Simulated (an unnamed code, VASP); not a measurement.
# SiNi3 (Pm-3m): VASP beside the unnamed code

One calculation is typed for both programs; each brings its own data sets. How far apart do they land? The cell is taken from a series of runs on this material, whose earlier steps may have relaxed, scaled, displaced or heated it; both programs get it as it stands.

Program: the unnamed code. Level of theory: plane waves, with VASP 6.6.1 beside it; PBEsol. Results are calculated unless marked as measured.

### 1. Set-up

It takes space group Pm-3m (No. 221, cubic). The conventional cell has a = 3.464 Å, b = 3.464 Å, c = 3.464 Å, α = 90.00°, β = 90.00°, γ = 90.00°. Nearest to Si lie 12 Ni at 2.45 Å. Ni has 4 Si at 2.45 Å and 8 Ni at 2.45 Å nearest. Farther neighbours are not listed.

### 2. VASP: relaxation of cell and atoms, PBEsol

The relaxed volume is the usual yardstick between codes: in a stiff, nearly cubic crystal its relative difference is about their pressure difference at one cell divided by the bulk modulus.

Lines of VASP's logs that name or quote its potential files are left out.

INCAR reads:

```
SYSTEM = SiNi3
PREC = Accurate
ENCUT = 600
EDIFF = 1E-07
NELM = 120
ISMEAR = -1
SIGMA = 0.05
LREAL = .FALSE.
ALGO = Normal
GGA = PS
NBANDS = 23
LASPH = .TRUE.
LORBIT = 11
LWAVE = .FALSE.
LCHARG = .FALSE.
ISIF = 3
IBRION = 2
NSW = 80
EDIFFG = -0.005
GGA_COMPAT = .FALSE.
NELMIN = 4
```

POSCAR reads:

```
SiNi3
1.0
    3.4637400000      0.0000000000      0.0000000000
    0.0000000000      3.4637400000      0.0000000000
    0.0000000000      0.0000000000      3.4637400000
Si Ni
1 3
Direct
    0.0000000000      0.0000000000      0.0000000000
    0.0000000000      0.5000000000      0.5000000000
    0.5000000000      0.5000000000      0.0000000000
    0.5000000000      0.0000000000      0.5000000000
```

KPOINTS reads:

```
Automatic mesh
0
Gamma
11 11 11
0 0 0
```

PAW data sets: Si and Ni (PBE family, release 64).

Command:

```bash
mpirun -np 1 vasp_std
```

Numbers of over 12 decimals in the logs are rounded to 6 here.

Log:

```text
[banner, memory and clock lines left out]
running    1 mpi-ranks, on    1 nodes
 distrk:  each k-point on    1 cores,    1 groups
 distr:  one band on    1 cores,    1 groups

 POSCAR found type information on POSCAR SiNi
 POSCAR found :  2 types and       4 ions
|                                                                             |
|               ----> ADVICE to this user running VASP <----                  |
|                                                                             |
|     You enforced a specific xc type in the INCAR file but a different       |
|     [... a line on the potential file left out ...]
|     I HOPE YOU KNOW WHAT YOU ARE DOING!                                     |
|                                                                             |

 LDA part: xc-table for (Slater+PW92), standard interpolation
 POSCAR, INCAR and KPOINTS ok, starting setup
 FFT: planning ... GRIDC
 FFT: planning ... GRID_SOFT
 FFT: planning ... GRID
 WAVECAR not read
 entering main loop
       N       E                     dE             d eps       ncg     rms          rms(c)
DAV:   1     0.209878908723E+03    0.20988E+03   -0.17209E+04  2584   0.221E+03
DAV:   2    -0.196689569355E+02   -0.22955E+03   -0.21875E+03  2590   0.370E+02
DAV:   3    -0.304017273318E+02   -0.10733E+02   -0.10391E+02  2926   0.109E+02
DAV:   4    -0.305880174757E+02   -0.18629E+00   -0.18603E+00  2969   0.125E+01
DAV:   5    -0.305942359734E+02   -0.62185E-02   -0.62181E-02  3143   0.219E+00    0.215E+01
DAV:   6    -0.300327956898E+02    0.56144E+00   -0.46143E+01  2950   0.119E+02    0.170E+01
DAV:   7    -0.263972383010E+02    0.36356E+01   -0.14378E+01  2947   0.659E+01    0.423E+00
DAV:   8    -0.263175679134E+02    0.79670E-01   -0.55620E-01  2886   0.624E+00    0.133E+00
DAV:   9    -0.263019940100E+02    0.15574E-01   -0.23989E-02  3659   0.210E+00    0.502E-01
DAV:  10    -0.262998827797E+02    0.21112E-02   -0.23233E-03  3116   0.408E-01    0.218E-01
DAV:  11    -0.262995053994E+02    0.37738E-03   -0.36754E-04  3971   0.292E-01    0.501E-02
DAV:  12    -0.262994994102E+02    0.59892E-05   -0.80902E-05  3026   0.109E-01    0.161E-02
DAV:  13    -0.262994990541E+02    0.35611E-06   -0.44055E-06  3072   0.164E-02    0.106E-02
DAV:  14    -0.262994979533E+02    0.11008E-05   -0.35956E-07  2991   0.634E-03    0.160E-03
DAV:  15    -0.262994977916E+02    0.16169E-06   -0.23258E-07  1896   0.658E-03    0.856E-04
DAV:  16    -0.262994978308E+02   -0.39150E-07   -0.15986E-08  1505   0.150E-03
   1 F= -.26299498E+02 E0= -.26291474E+02  d E =-.262995E+02
 curvature:   0.00 expect dE= 0.000E+00 dE for cont linesearch  0.000E+00
 trial: gam= 0.00000 g(F)=  0.000E+00 g(S)=  0.631E-03 ort = 0.000E+00 (trialstep = 0.100E+01)
 search vector abs. value=  0.631E-03
 bond charge predicted
       N       E                     dE             d eps       ncg     rms          rms(c)
DAV:   1    -0.263133209077E+02   -0.13823E-01   -0.13882E-01  2646   0.597E+00    0.103E+00
DAV:   2    -0.263114919709E+02    0.18289E-02   -0.12932E-01  2933   0.659E+00    0.786E-01
DAV:   3    -0.262998404365E+02    0.11652E-01   -0.35664E-02  2933   0.354E+00    0.161E-01
DAV:   4    -0.262994497089E+02    0.39073E-03   -0.11096E-03  2770   0.274E-01    0.347E-02
DAV:   5    -0.262994326400E+02    0.17069E-04   -0.46723E-05  3060   0.748E-02    0.218E-02
DAV:   6    -0.262994288938E+02    0.37462E-05   -0.11518E-05  3794   0.306E-02    0.544E-03
DAV:   7    -0.262994288207E+02    0.73031E-07   -0.20957E-06  2660   0.166E-02    0.285E-03
DAV:   8    -0.262994284399E+02    0.38085E-06   -0.69267E-08  1865   0.221E-03    0.103E-03
DAV:   9    -0.262994283903E+02    0.49590E-07   -0.53790E-08  1421   0.422E-03
   2 F= -.26299428E+02 E0= -.26291440E+02  d E =0.694405E-04
 trial-energy change:    0.000069  1 .order    0.000072   -0.000631    0.000776
 step:   0.4517(harm=  0.4485)  dis= 0.00000  next Energy=   -26.299641 (dE=-0.143E-03)
 bond charge predicted
       N       E                     dE             d eps       ncg     rms          rms(c)
DAV:   1    -0.263038404352E+02   -0.44120E-02   -0.41830E-02  2618   0.329E+00    0.568E-01
DAV:   2    -0.263033351539E+02    0.50528E-03   -0.39301E-02  2940   0.362E+00    0.434E-01
DAV:   3    -0.262997644744E+02    0.35707E-02   -0.10830E-02  2933   0.195E+00    0.889E-02
DAV:   4    -0.262996470375E+02    0.11744E-03   -0.35049E-04  2727   0.149E-01    0.195E-02
DAV:   5    -0.262996409874E+02    0.60501E-05   -0.16131E-05  3159   0.446E-02    0.114E-02
DAV:   6    -0.262996405480E+02    0.43938E-06   -0.31427E-06  3700   0.154E-02    0.323E-03
DAV:   7    -0.262996409304E+02   -0.38235E-06   -0.41206E-07  2553   0.692E-03    0.163E-03
DAV:   8    -0.262996412019E+02   -0.27156E-06   -0.15023E-08  1435   0.184E-03    0.559E-04
DAV:   9    -0.262996411956E+02    0.63856E-08   -0.16584E-08  1372   0.246E-03
   3 F= -.26299641E+02 E0= -.26291633E+02  d E =-.143365E-03
 curvature:  -0.22 expect dE=-0.794E-07 dE for cont linesearch -0.794E-07
 trial: gam= 0.00000 g(F)=  0.128E-63 g(S)=  0.354E-06 ort =-0.149E-04 (trialstep = 0.890E+00)
 search vector abs. value=  0.354E-06
 reached required accuracy - stopping structural energy minimisation
```

Hardware: 1 MPI rank of AMD EPYC 9R45 (Zen 5), shared host.

OUTCAR, selected parts (step 2):

```text
ion  position               nearest neighbor table
   1  0.000  0.000  0.000-   2 2.45   3 2.45   4 2.45   2 2.45   4 2.45   2 2.45   3 2.45   2 2.45
                             3 2.45   4 2.45   4 2.45   3 2.45
   2  0.000  0.500  0.500-   1 2.45   3 2.45   4 2.45   1 2.45   3 2.45   1 2.45   4 2.45   1 2.45
                             3 2.45   4 2.45   3 2.45   4 2.45
   3  0.500  0.500  0.000-   1 2.45   2 2.45   4 2.45   2 2.45   4 2.45   1 2.45   4 2.45   4 2.45
                             1 2.45   2 2.45   2 2.45   1 2.45
   4  0.500  0.000  0.500-   1 2.45   2 2.45   3 2.45   1 2.45   3 2.45   2 2.45   3 2.45   3 2.45
                             1 2.45   2 2.45   1 2.45   2 2.45

  LATTYP: Found a simple cubic cell.
 ALAT       =     3.4637400000

 Subroutine GETGRP returns: Found 48 space group operations
 (whereof 48 operations were pure point group operations)

The static configuration has the point symmetry O_h .

 Found     56 irreducible k-points:

   k-points           NKPTS =     56   k-points in BZ     NKDIM =     56   number of bands    NBANDS=     23

   dimension x,y,z NGX =    28 NGY =   28 NGZ =   28
   dimension x,y,z NGXF=    56 NGYF=   56 NGZF=   56

   ENCUT  =  600.0 eV  44.10 Ry    6.64 a.u.   6.92  6.92  6.92*2*pi/ulx,y,z

   NELECT =      34.0000    total number of electrons

 k-points in reciprocal lattice and weights: Automatic mesh
   0.00000000  0.00000000  0.00000000       0.001
   0.09090909  0.00000000  0.00000000       0.005
   0.18181818  0.00000000  0.00000000       0.005
   0.27272727  0.00000000  0.00000000       0.005
   0.36363636  0.00000000  0.00000000       0.005
   0.45454545  0.00000000  0.00000000       0.005
   0.09090909  0.09090909  0.00000000       0.009
   0.18181818  0.09090909  0.00000000       0.018
   0.27272727  0.09090909  0.00000000       0.018
[...]
0.45454545  0.45454545  0.36363636       0.018
   0.45454545  0.45454545  0.45454545       0.006

 average (electrostatic) potential at core
       1 -78.2750       2 -80.0323       3 -80.0323       4 -80.0323

 E-fermi :  11.0999

 k-point     1 :       0.0000    0.0000    0.0000
  band No.  band energies     occupation
    ...
     15      10.4523      2.00000
     16      10.7899      1.99595
     17      11.1273      0.73263
     18      11.1273      0.73263
     19      11.1273      0.73263
     20      16.3001      0.00000
     21      17.6014      0.00000
     22      17.6014      0.00000
     23      21.9259      0.00000

 k-point     2 :       0.0909    0.0000    0.0000
  band No.  band energies     occupation
    ...
     13      10.2535      2.00000
     14      10.4542      2.00000
     15      10.4668      1.99999
     16      10.7472      1.99827
     17      11.1274      0.73170
     18      11.3238      0.02243
     19      11.3238      0.02243
     20      16.5119      0.00000
     21      17.5751      0.00000
     22      17.9251      0.00000
    ...

 k-point     3 :       0.1818    0.0000    0.0000
  band No.  band energies     occupation
    ...
     13      10.2227      2.00000
     14      10.3633      2.00000
     15      10.4522      2.00000
     16      10.6267      1.99984
     17      11.1277      0.72889
     18      11.9160      0.00000
     19      11.9160      0.00000
     20      16.6917      0.00000
     21      17.4990      0.00000
     22      18.9378      0.00000
    ...

  Total        0.0031275      0.0031275      0.0031275     -0.0000000     -0.0000000      0.0000000
  in kB        0.1208410      0.1208410      0.1208410     -0.0000000     -0.0000000      0.0000000
  external PRESSURE =       0.1208410 kB  Pullay stress =       0.0000000 kB

  energy-cutoff  :      600.00
  volume of cell :       41.47
      direct lattice vectors                 reciprocal lattice vectors
     3.461247382 -0.000000000 -0.000000000     0.288913183  0.000000000 -0.000000000
    -0.000000000  3.461247382 -0.000000000     0.000000000  0.288913183  0.000000000
     0.000000000 -0.000000000  3.461247382     0.000000000  0.000000000  0.288913183

 POSITION                                       TOTAL-FORCE (eV/Angst)
 -----------------------------------------------------------------------------------
      0.00000      0.00000      0.00000         0.000000      0.000000      0.000000
     -0.00000      1.73062      1.73062        -0.000000     -0.000000      0.000000
      1.73062      1.73062     -0.00000         0.000000      0.000000      0.000000
      1.73062     -0.00000      1.73062         0.000000     -0.000000      0.000000
 -----------------------------------------------------------------------------------
    total drift:                                0.000000      0.000000      0.000000

  FREE ENERGIE OF THE ION-ELECTRON SYSTEM (eV)
  ---------------------------------------------------
  free  energy   TOTEN  =       -26.2996411956 eV

  energy  without entropy=      -26.2836252282  energy(sigma->0) =      -26.29163321

 reached required accuracy - stopping structural energy minimisation

 total charge
# of ion       s       p       d       tot
------------------------------------------
    1        0.728   0.840   0.000   1.569
    2        0.507   0.617   8.435   9.558
    3        0.507   0.617   8.435   9.558
    4        0.507   0.617   8.435   9.558
--------------------------------------------------
tot          2.249   2.690  25.304  30.243

[... 3 further parts left out ...]
```

This run has no spin polarisation, so a moment on Ni, if there is one, isn't seen.

(Continued in part 2 of 2.)

[Lines on the potential files, build, host, timing and source positions are cut from VASP's logs without a mark.]

[Logs are printed without paths, hosts, clocks, repeated set-up lines and the standing remarks that a program may print on its own settings, such as how far it seeks lower states.]

[Hosts, paths, dates, database ids (printed as entryN), source tags and the programs' standing remarks are cut or masked in the printed files.]

[VASP runs that did not converge can be left out without a line of their own.]
